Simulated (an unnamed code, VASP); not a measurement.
# Cross-check of ZrO2 (Cubic zirconia) between VASP and the unnamed code, part 2 of 3

Wanted: the spread between two codes on one cell, functional and k mesh. The cell is taken from a series of runs on this material, whose earlier steps may have relaxed, scaled, displaced or heated it; both programs get it as it stands.

VASP 6.6.1 and the unnamed code.

So far: Set-up; the unnamed code: zone-centre phonons, PBE, pair 1.

## 3. VASP: zone-centre phonons, PBE, pair 1

Level of this step: PBE; plane waves and PAW (O, Zr_sv) (VASP).

The same cell, functional and mesh now go to VASP, with its own data sets.

Lines of VASP's logs that name or quote its potential files are left out.

The input, INCAR:

```
SYSTEM = ZrO2
PREC = Accurate
ENCUT = 600
EDIFF = 1E-08
NELM = 120
ISMEAR = 0
SIGMA = 0.01
LREAL = .FALSE.
ALGO = Normal
GGA = PE
NBANDS = 18
LASPH = .TRUE.
LORBIT = 11
LWAVE = .FALSE.
LCHARG = .FALSE.
ISIF = 2
IBRION = 8
LEPSILON = .TRUE.
GGA_COMPAT = .FALSE.
EFERMI = MIDGAP
KPAR = 2
```

The input, POSCAR:

```
ZrO2
1.0
    0.0000000000      2.4696655342      2.4696655342
    2.4696655342      0.0000000000      2.4696655342
    2.4696655342      2.4696655342      0.0000000000
O Zr
2 1
Direct
    0.2500000000      0.2500000000      0.2500000000
    0.7500000000      0.7500000000      0.7500000000
    0.0000000000      0.0000000000      0.0000000000
```

The input, KPOINTS:

```
Automatic mesh
0
Gamma
8 8 8
0 0 0
```

PAW data sets: O and Zr_sv (PBE family, release 64).

Launch:

```console
$ mpirun -np 2 vasp_std
```

The program printed:

```text
[banner, memory and clock lines left out]
running    2 mpi-ranks, on    1 nodes
 distrk:  each k-point on    1 cores,    2 groups
 distr:  one band on    1 cores,    1 groups

 POSCAR found type information on POSCAR O Zr
 POSCAR found :  2 types and       3 ions
 LDA part: xc-table for (Slater+PW92), standard interpolation
 POSCAR, INCAR and KPOINTS ok, starting setup
 FFT: planning ... GRIDC
 FFT: planning ... GRID_SOFT
 FFT: planning ... GRID
 WAVECAR not read
 entering main loop
       N       E                     dE             d eps       ncg     rms          rms(c)
DAV:   1     0.206668152311E+03    0.20667E+03   -0.15811E+04  1044   0.156E+03
DAV:   2    -0.241259948069E+02   -0.23079E+03   -0.22425E+03  1268   0.381E+02
DAV:   3    -0.340477131380E+02   -0.99217E+01   -0.98784E+01  1380   0.784E+01
DAV:   4    -0.344065539128E+02   -0.35884E+00   -0.35863E+00  1450   0.110E+01
DAV:   5    -0.344119651450E+02   -0.54112E-02   -0.54110E-02  1320   0.132E+00    0.293E+01
DAV:   6    -0.282633870107E+02    0.61486E+01   -0.23792E+01  1092   0.426E+01    0.107E+01
DAV:   7    -0.282801208947E+02   -0.16734E-01   -0.12155E+00  1412   0.785E+00    0.821E+00
DAV:   8    -0.282705676822E+02    0.95532E-02   -0.20187E-01  1104   0.445E+00    0.126E+00
DAV:   9    -0.282632312738E+02    0.73364E-02   -0.40170E-02  1160   0.141E+00    0.398E-01
DAV:  10    -0.282642387465E+02   -0.10075E-02   -0.57058E-03  1122   0.795E-01    0.303E-01
DAV:  11    -0.282641054145E+02    0.13333E-03   -0.11839E-03  1062   0.353E-01    0.106E-01
DAV:  12    -0.282640995951E+02    0.58194E-05   -0.10973E-04  1084   0.936E-02    0.132E-02
DAV:  13    -0.282640998121E+02   -0.21703E-06   -0.56447E-06  1302   0.211E-02    0.631E-03
DAV:  14    -0.282641004268E+02   -0.61462E-06   -0.52931E-07  1130   0.573E-03    0.390E-03
DAV:  15    -0.282641003533E+02    0.73461E-07   -0.86824E-08  1254   0.279E-03    0.567E-04
DAV:  16    -0.282641003313E+02    0.22049E-07   -0.28902E-09   610   0.457E-04    0.499E-04
DAV:  17    -0.282641003328E+02   -0.15448E-08   -0.16560E-09   528   0.402E-04
   1 F= -.28264100E+02 E0= -.28264100E+02  d E =0.000000E+00
 Linear response reoptimize wavefunctions to high precision
DAV:   1    -0.282641003318E+02    0.97589E-09   -0.30917E-10   548   0.137E-04
DAV:   2    -0.282641003319E+02   -0.50932E-10   -0.12516E-10   528   0.639E-05
 Linear response G [H, r] |phi>, progress :
  Direction:   1
       N       E                     dE             d eps       ncg     rms
RMM:   1    -0.910052466059E+02   -0.91005E+02    0.73656E+02  2337   0.162E+02
RMM:   2    -0.920548573485E+02   -0.10496E+01   -0.21009E+01  1866   0.298E+01
RMM:   3    -0.937236055420E+02   -0.16687E+01   -0.10726E+01  2315   0.101E+01
RMM:   4    -0.939143572369E+02   -0.19075E+00   -0.14255E+00  2475   0.402E+00
RMM:   5    -0.939614163899E+02   -0.47059E-01   -0.26780E-01  2495   0.149E+00
RMM:   6    -0.939678241773E+02   -0.64078E-02   -0.34017E-02  2482   0.621E-01
RMM:   7    -0.939720845797E+02   -0.42604E-02    0.20669E-01  2422   0.269E-01
RMM:   8    -0.939717444848E+02    0.34009E-03    0.12037E-01  2427   0.131E-01
RMM:   9    -0.939721299308E+02   -0.38545E-03    0.15368E-01  2438   0.677E-02
RMM:  10    -0.939721912010E+02   -0.61270E-04    0.75769E-02  2416   0.367E-02
RMM:  11    -0.939721498940E+02    0.41307E-04    0.65584E-02  2398   0.206E-02
RMM:  12    -0.939721111562E+02    0.38738E-04    0.36102E-02  2353   0.118E-02
RMM:  13    -0.939720757211E+02    0.35435E-04    0.28795E-02  2257   0.699E-03
RMM:  14    -0.939720894673E+02   -0.13746E-04    0.16167E-02  2111   0.420E-03
[...]
RMM:  20    -0.939720989243E+02   -0.38660E-06    0.14345E-03  1335   0.484E-04
RMM:  21    -0.939720992844E+02   -0.36006E-06    0.10578E-03  1234   0.408E-04
RMM:  22    -0.939720993605E+02   -0.76063E-07    0.64280E-04  1180   0.360E-04
RMM:  23    -0.939720994910E+02   -0.13054E-06    0.47081E-04  1137   0.330E-04
RMM:  24    -0.939720994984E+02   -0.73441E-08    0.28961E-04  1099   0.312E-04
RMM:  25    -0.939720996067E+02   -0.10834E-06    0.20962E-04  1062   0.300E-04
RMM:  26    -0.939720995844E+02    0.22253E-07    0.12915E-04  1024   0.293E-04
RMM:  27    -0.939720996315E+02   -0.47066E-07    0.91727E-05  1014   0.288E-04
 Linear response G [H, r] |phi>, progress :
  Direction:   2
       N       E                     dE             d eps       ncg     rms
RMM:   1    -0.885478619344E+02   -0.88548E+02    0.73761E+02  2322   0.161E+02
RMM:   2    -0.894817283842E+02   -0.93387E+00   -0.17450E+01  1866   0.287E+01
[...]
RMM:  14    -0.416257254296E+00   -0.19280E-06   -0.68188E-06  4483   0.623E-04    0.127E-04
RMM:  15    -0.416257634041E+00   -0.37974E-06   -0.45763E-06  4196   0.355E-04    0.879E-05
RMM:  16    -0.416258218655E+00   -0.58461E-06   -0.28540E-06  3747   0.222E-04    0.273E-05
RMM:  17    -0.416258288569E+00   -0.69914E-07   -0.19577E-06  2978   0.141E-04    0.263E-05
RMM:  18    -0.416258325172E+00   -0.36603E-07   -0.12477E-06  2683   0.103E-04    0.254E-05
RMM:  19    -0.416258461278E+00   -0.13611E-06   -0.86104E-07  2725   0.887E-05    0.136E-05
RMM:  20    -0.416258534490E+00   -0.73211E-07   -0.55481E-07  2432   0.759E-05    0.532E-06
 change of polarisation eV/A/(eV/A) component  1 :     0.783     0.002    -0.005
[...]
Linear response to external field, progress :
  Direction:   3
       N       E                     dE             d eps       ncg     rms          rms(c)
RMM:   1    -0.384753853314E+00   -0.38475E+00   -0.15212E+00  4648   0.382E+00
RMM:   2    -0.398752661888E+00   -0.13999E-01   -0.30216E-02  3973   0.829E-01    0.912E-01
RMM:   3    -0.396321467281E+00    0.24312E-02   -0.15568E-02  4002   0.772E-01    0.516E-01
RMM:   4    -0.409469571245E+00   -0.13148E-01   -0.77871E-03  4008   0.738E-01    0.127E-01
RMM:   5    -0.414998789720E+00   -0.55292E-02   -0.32379E-03  4476   0.270E-01    0.305E-02
RMM:   6    -0.415701583140E+00   -0.70279E-03   -0.72063E-04  4697   0.111E-01    0.209E-02
RMM:   7    -0.416099477521E+00   -0.39789E-03   -0.20891E-04  4674   0.527E-02    0.702E-03
RMM:   8    -0.416219140829E+00   -0.11966E-03   -0.95068E-05  4826   0.247E-02    0.146E-03
RMM:   9    -0.416240619781E+00   -0.21479E-04   -0.76479E-05  4896   0.114E-02    0.119E-03
RMM:  10    -0.416248384935E+00   -0.77652E-05   -0.47633E-05  4980   0.581E-03    0.851E-04
RMM:  11    -0.416255182987E+00   -0.67981E-05   -0.29353E-05  4944   0.324E-03    0.272E-04
RMM:  12    -0.416259489102E+00   -0.43061E-05   -0.18676E-05  4778   0.182E-03    0.224E-04
RMM:  13    -0.416256765059E+00    0.27240E-05   -0.12325E-05  4685   0.104E-03    0.160E-04
RMM:  14    -0.416257259652E+00   -0.49459E-06   -0.83739E-06  4405   0.581E-04    0.114E-04
RMM:  15    -0.416257825541E+00   -0.56589E-06   -0.53993E-06  4321   0.353E-04    0.508E-05
RMM:  16    -0.416258186162E+00   -0.36062E-06   -0.37342E-06  3251   0.208E-04    0.326E-05
RMM:  17    -0.416258216843E+00   -0.30681E-07   -0.24680E-06  2923   0.144E-04    0.357E-05
RMM:  18    -0.416258115741E+00    0.10110E-06   -0.17046E-06  2661   0.105E-04    0.487E-05
RMM:  19    -0.416258469160E+00   -0.35342E-06   -0.11271E-06  2991   0.981E-05    0.108E-05
RMM:  20    -0.416258651642E+00   -0.18248E-06   -0.77988E-07  2692   0.826E-05    0.910E-06
 change of polarisation eV/A/(eV/A) component  3 :     0.002     0.006     0.783
 dielectric tensor                  component  3 :     0.014     0.034     5.705
 Linear response DOF=           2
 Linear response progress:
  Degree of freedom:   1/  2
       N       E                     dE             d eps       ncg     rms          rms(c)
RMM:   1    -0.378650932705E+00   -0.37865E+00    0.18934E-01  7768   0.364E+00
RMM:   2    -0.365388457258E+00    0.13262E-01   -0.10737E-02  6350   0.705E-01    0.243E-01
RMM:   3    -0.367221694120E+00   -0.18332E-02   -0.24338E-03  6827   0.272E-01    0.130E-01
RMM:   4    -0.369573114592E+00   -0.23514E-02   -0.99285E-04  6678   0.195E-01    0.279E-02
RMM:   5    -0.369792015723E+00   -0.21890E-03   -0.41776E-04  7911   0.728E-02    0.711E-03
RMM:   6    -0.369830619488E+00   -0.38604E-04   -0.60211E-05  8174   0.272E-02    0.519E-03
RMM:   7    -0.369818575831E+00    0.12044E-04   -0.12359E-05  7930   0.127E-02    0.147E-03
RMM:   8    -0.369830061523E+00   -0.11486E-04   -0.10076E-05  8210   0.592E-03    0.724E-04
RMM:   9    -0.369834059658E+00   -0.39981E-05   -0.18066E-06  8441   0.296E-03    0.228E-04
RMM:  10    -0.369833602052E+00    0.45761E-06   -0.32080E-06  8567   0.145E-03    0.913E-05
RMM:  11    -0.369833012487E+00    0.58956E-06   -0.10941E-06  8736   0.756E-04    0.506E-05
RMM:  12    -0.369833212469E+00   -0.19998E-06   -0.10152E-06  8540   0.404E-04    0.195E-05
RMM:  13    -0.369833200327E+00    0.12142E-07   -0.25452E-07  8836   0.230E-04    0.101E-05
RMM:  14    -0.369833204746E+00   -0.44188E-08   -0.37689E-07  8808   0.135E-04    0.756E-06
RMM:  15    -0.369833246686E+00   -0.41940E-07   -0.87383E-08  8571   0.863E-05    0.306E-06
RMM:  16    -0.369833252402E+00   -0.57157E-08   -0.15507E-07  8513   0.587E-05    0.683E-07
RMM:  17    -0.369833257166E+00   -0.47636E-08   -0.34375E-08  8129   0.427E-05    0.112E-06
 first order change of Fermi-energy   0.61691E-04
 force on displaced ion       1 direction 1 : -14.600  -0.000  -0.000
 Born effective charge ion    1 direction 1 :  -2.888   0.000   0.000
 Linear response progress:
  Degree of freedom:   2/  2
       N       E                     dE             d eps       ncg     rms          rms(c)
RMM:   1    -0.722620213500E+00   -0.72262E+00    0.18948E+00  2645   0.123E+01
RMM:   2    -0.676439939744E+00    0.46180E-01   -0.96248E-02  3277   0.219E+00    0.220E-01
RMM:   3    -0.678583192269E+00   -0.21433E-02   -0.31056E-02  3848   0.652E-01    0.846E-02
RMM:   4    -0.680287559072E+00   -0.17044E-02   -0.94814E-03  4728   0.287E-01    0.436E-02
RMM:   5    -0.680608301172E+00   -0.32074E-03   -0.83125E-04  4677   0.109E-01    0.131E-02
RMM:   6    -0.680588362562E+00    0.19939E-04   -0.15792E-04  4925   0.472E-02    0.356E-03
RMM:   7    -0.680573860620E+00    0.14502E-04   -0.36405E-05  5017   0.215E-02    0.132E-03
RMM:   8    -0.680574638752E+00   -0.77813E-06   -0.25073E-05  5043   0.108E-02    0.354E-04
RMM:   9    -0.680578236306E+00   -0.35976E-05   -0.30865E-05  5111   0.566E-03    0.325E-04
RMM:  10    -0.680579188201E+00   -0.95190E-06   -0.17468E-05  5220   0.329E-03    0.251E-04
RMM:  11    -0.680581487781E+00   -0.22996E-05   -0.16061E-05  4873   0.229E-03    0.454E-04
RMM:  12    -0.680579927530E+00    0.15603E-05   -0.99113E-06  4860   0.156E-03    0.608E-05
RMM:  13    -0.680580359854E+00   -0.43232E-06   -0.85190E-06  5260   0.101E-03    0.114E-04
RMM:  14    -0.680579839428E+00    0.52043E-06   -0.58505E-06  5211   0.685E-04    0.135E-04
[...]
RMM:  22    -0.680584175050E+00   -0.20082E-06   -0.60974E-07  4790   0.860E-05    0.451E-06
RMM:  23    -0.680584136444E+00    0.38607E-07   -0.42070E-07  4811   0.677E-05    0.407E-06
RMM:  24    -0.680584163665E+00   -0.27221E-07   -0.34262E-07  4601   0.552E-05    0.358E-06
RMM:  25    -0.680584194276E+00   -0.30611E-07   -0.23399E-07  4216   0.462E-05    0.350E-06
RMM:  26    -0.680584280059E+00   -0.85783E-07   -0.18846E-07  4390   0.409E-05    0.125E-06
RMM:  27    -0.680584342657E+00   -0.62599E-07   -0.12424E-07  4455   0.350E-05    0.256E-07
RMM:  28    -0.680584349205E+00   -0.65477E-08   -0.10356E-07  3160   0.293E-05    0.387E-07
RMM:  29    -0.680584348763E+00    0.44207E-09   -0.66279E-08  2876   0.260E-05    0.853E-07
 first order change of Fermi-energy  -0.72953E-04
 force on displaced ion       3 direction 1 :  -9.805   0.000   0.000
 Born effective charge ion    3 direction 1 :   5.777   0.000   0.000
 Born effective charges drift removed
 Linear response finished
```

OUTCAR, selected parts (step 3):

```text
ion  position               nearest neighbor table
   1  0.250  0.250  0.250-   3 2.14   3 2.14   3 2.14   3 2.14
   2  0.750  0.750  0.750-   3 2.14   3 2.14   3 2.14   3 2.14
   3  0.000  0.000  0.000-   2 2.14   2 2.14   2 2.14   1 2.14   2 2.14   1 2.14   1 2.14   1 2.14

  LATTYP: Found a face centered cubic cell.
 ALAT       =     4.9393310684

 Subroutine GETGRP returns: Found 48 space group operations
 (whereof 48 operations were pure point group operations)

The static configuration has the point symmetry O_h .

 Found     29 irreducible k-points:

   k-points           NKPTS =     29   k-points in BZ     NKDIM =     29   number of bands    NBANDS=     18

   dimension x,y,z NGX =    28 NGY =   28 NGZ =   28
   dimension x,y,z NGXF=    56 NGYF=   56 NGZF=   56

   ENCUT  =  600.0 eV  44.10 Ry    6.64 a.u.   6.98  6.98  6.98*2*pi/ulx,y,z

   NELECT =      24.0000    total number of electrons

 k-points in reciprocal lattice and weights: Automatic mesh
   0.00000000  0.00000000  0.00000000       0.002
   0.12500000  0.00000000  0.00000000       0.016
   0.25000000  0.00000000  0.00000000       0.016
   0.37500000  0.00000000  0.00000000       0.016
   0.50000000  0.00000000  0.00000000       0.008
   0.12500000  0.12500000  0.00000000       0.012
   0.25000000  0.12500000  0.00000000       0.047
   0.37500000  0.12500000  0.00000000       0.047
   0.50000000  0.12500000  0.00000000       0.047
[...]
-0.37500000  0.50000000  0.12500000       0.023
  -0.25000000  0.50000000  0.25000000       0.012

 average (electrostatic) potential at core
       1 -65.5370       2 -65.5370       3 -74.2375

  Total        5.8771727      5.8771727      5.8771727      0.0000000     -0.0000000      0.0000000
  in kB      312.5608763    312.5608763    312.5608763      0.0000000     -0.0000000      0.0000000
  external PRESSURE =     312.5608763 kB  Pullay stress =       0.0000000 kB

  energy-cutoff  :      600.00
  volume of cell :       30.13
      direct lattice vectors                 reciprocal lattice vectors
     0.000000000  2.469665534  2.469665534    -0.202456565  0.202456565  0.202456565
     2.469665534  0.000000000  2.469665534     0.202456565 -0.202456565  0.202456565
     2.469665534  2.469665534  0.000000000     0.202456565  0.202456565 -0.202456565

 POSITION                                       TOTAL-FORCE (eV/Angst)
 -----------------------------------------------------------------------------------
      1.23483      1.23483      1.23483        -0.000000     -0.000000     -0.000000
      3.70450      3.70450      3.70450         0.000000      0.000000      0.000000
      0.00000      0.00000      0.00000        -0.000000     -0.000000     -0.000000
 -----------------------------------------------------------------------------------
    total drift:                                0.000000      0.000000      0.000000

 MACROSCOPIC STATIC DIELECTRIC TENSOR (including local field effects in DFT)
 ------------------------------------------------------
           5.705116     0.000000     0.000000
           0.000000     5.705116     0.000000
           0.000000     0.000000     5.705116
 ------------------------------------------------------

 PIEZOELECTRIC TENSOR (including local field effects)  for field in x, y, z        (C/m^2)
          XX          YY          ZZ          XY          YZ          ZX
  --------------------------------------------------------------------------------
  x     0.00000     0.00000     0.00000     0.00000     0.00000     0.00000
  y     0.00000     0.00000     0.00000     0.00000     0.00000     0.00000
  z     0.00000     0.00000     0.00000     0.00000     0.00000     0.00000

 BORN EFFECTIVE CHARGES (including local field effects) (in |e|, cummulative output)
 ---------------------------------------------------------------------------------
 ion    1
    1    -2.88834     0.00000     0.00000
    2     0.00000    -2.88834     0.00000
    3     0.00000     0.00000    -2.88834
 ion    2
    1    -2.88834     0.00000     0.00000
    2     0.00000    -2.88834     0.00000
    3     0.00000     0.00000    -2.88834
 ion    3
    1     5.77668    -0.00000     0.00000
    2     0.00000     5.77668     0.00000
    3     0.00000     0.00000     5.77668

 Eigenvectors and eigenvalues of the dynamical matrix
 ----------------------------------------------------

   1 f  =   19.261709 THz   121.024889 2PiTHz  642.501464 cm-1    79.659993 meV
             X         Y         Z           dx          dy          dz
      1.234833  1.234833  1.234833    -0.222611    0.159240   -0.651987
      3.704498  3.704498  3.704498     0.222611   -0.159240    0.651987
      0.000000  0.000000  0.000000    -0.000000   -0.000000    0.000000

   2 f  =   19.261709 THz   121.024889 2PiTHz  642.501464 cm-1    79.659993 meV
             X         Y         Z           dx          dy          dz
      1.234833  1.234833  1.234833    -0.361702    0.550160    0.257867
      3.704498  3.704498  3.704498     0.361702   -0.550160   -0.257867
      0.000000  0.000000  0.000000     0.000000    0.000000    0.000000

   3 f  =   19.261709 THz   121.024889 2PiTHz  642.501464 cm-1    79.659993 meV
             X         Y         Z           dx          dy          dz
      1.234833  1.234833  1.234833     0.565346    0.414688   -0.091746
      3.704498  3.704498  3.704498    -0.565346   -0.414688    0.091746
      0.000000  0.000000  0.000000    -0.000000    0.000000    0.000000

   4 f  =   10.064200 THz    63.235231 2PiTHz  335.705565 cm-1    41.622167 meV
             X         Y         Z           dx          dy          dz
      1.234833  1.234833  1.234833    -0.000000    0.000000   -0.608547
      3.704498  3.704498  3.704498    -0.000000    0.000000   -0.608547
      0.000000  0.000000  0.000000    -0.000000    0.000000    0.509256

   5 f  =   10.064200 THz    63.235231 2PiTHz  335.705565 cm-1    41.622167 meV
             X         Y         Z           dx          dy          dz
      1.234833  1.234833  1.234833     0.042487    0.607062    0.000000
      3.704498  3.704498  3.704498     0.042487    0.607062    0.000000
      0.000000  0.000000  0.000000    -0.035555   -0.508013    0.000000

   6 f  =   10.064200 THz    63.235231 2PiTHz  335.705565 cm-1    41.622167 meV
             X         Y         Z           dx          dy          dz
      1.234833  1.234833  1.234833    -0.607062    0.042487   -0.000000
      3.704498  3.704498  3.704498    -0.607062    0.042487    0.000000
      0.000000  0.000000  0.000000     0.508013   -0.035555    0.000000

   7 f/i=    0.003993 THz     0.025090 2PiTHz    0.133199 cm-1     0.016515 meV
             X         Y         Z           dx          dy          dz
      1.234833  1.234833  1.234833    -0.059976    0.105107   -0.339155
      3.704498  3.704498  3.704498    -0.059976    0.105107   -0.339155
      0.000000  0.000000  0.000000    -0.143339    0.251199   -0.810562

   8 f/i=    0.003993 THz     0.025090 2PiTHz    0.133199 cm-1     0.016515 meV
             X         Y         Z           dx          dy          dz
      1.234833  1.234833  1.234833    -0.334099    0.099749    0.089994
      3.704498  3.704498  3.704498    -0.334099    0.099749    0.089994
      0.000000  0.000000  0.000000    -0.798478    0.238394    0.215081

   9 f/i=    0.003993 THz     0.025090 2PiTHz    0.133199 cm-1     0.016515 meV
             X         Y         Z           dx          dy          dz
      1.234833  1.234833  1.234833     0.120215    0.329657    0.080904
      3.704498  3.704498  3.704498     0.120215    0.329657    0.080904
      0.000000  0.000000  0.000000     0.287307    0.787862    0.193357

 MACROSCOPIC STATIC DIELECTRIC TENSOR IONIC CONTRIBUTION
 ------------------------------------------------------
          20.430382     0.000000     0.000000
           0.000000    20.430382    -0.000000
           0.000000    -0.000000    20.430382
 ------------------------------------------------------

 ELASTIC MODULI CONTR FROM IONIC RELAXATION (kBar)
 Direction    XX          YY          ZZ          XY          YZ          ZX
 --------------------------------------------------------------------------------
 XX          -0.0000     -0.0000     -0.0000     -0.0000     -0.0000     -0.0000
 YY          -0.0000     -0.0000     -0.0000     -0.0000     -0.0000      0.0000
 ZZ          -0.0000     -0.0000     -0.0000     -0.0000     -0.0000     -0.0000
 XY          -0.0000     -0.0000     -0.0000   -643.7048     -0.0000     -0.0000
 YZ          -0.0000     -0.0000     -0.0000     -0.0000   -643.7048      0.0000
 ZX          -0.0000      0.0000     -0.0000     -0.0000      0.0000   -643.7048
 --------------------------------------------------------------------------------

 PIEZOELECTRIC TENSOR IONIC CONTR  for field in x, y, z        (C/m^2)
          XX          YY          ZZ          XY          YZ          ZX
  --------------------------------------------------------------------------------
  x     0.00000     0.00000     0.00000    -0.00000     0.00000    -0.00000
  y    -0.00000     0.00000    -0.00000    -0.00000    -0.00000    -0.00000
  z     0.00000     0.00000    -0.00000     0.00000    -0.00000    -0.00000
```

(Continued in part 3 of 3.)

[Lines on the potential files, build, host, timing and source positions are cut from VASP's logs without a mark.]

[Logs are printed without paths, hosts, clocks, repeated set-up lines and the standing remarks that a program may print on its own settings, such as how far it seeks lower states.]

[Hosts, paths, dates, database ids (printed as entryN), source tags and the programs' standing remarks are cut or masked in the printed files.]

[VASP runs that did not converge can be left out without a line of their own.]
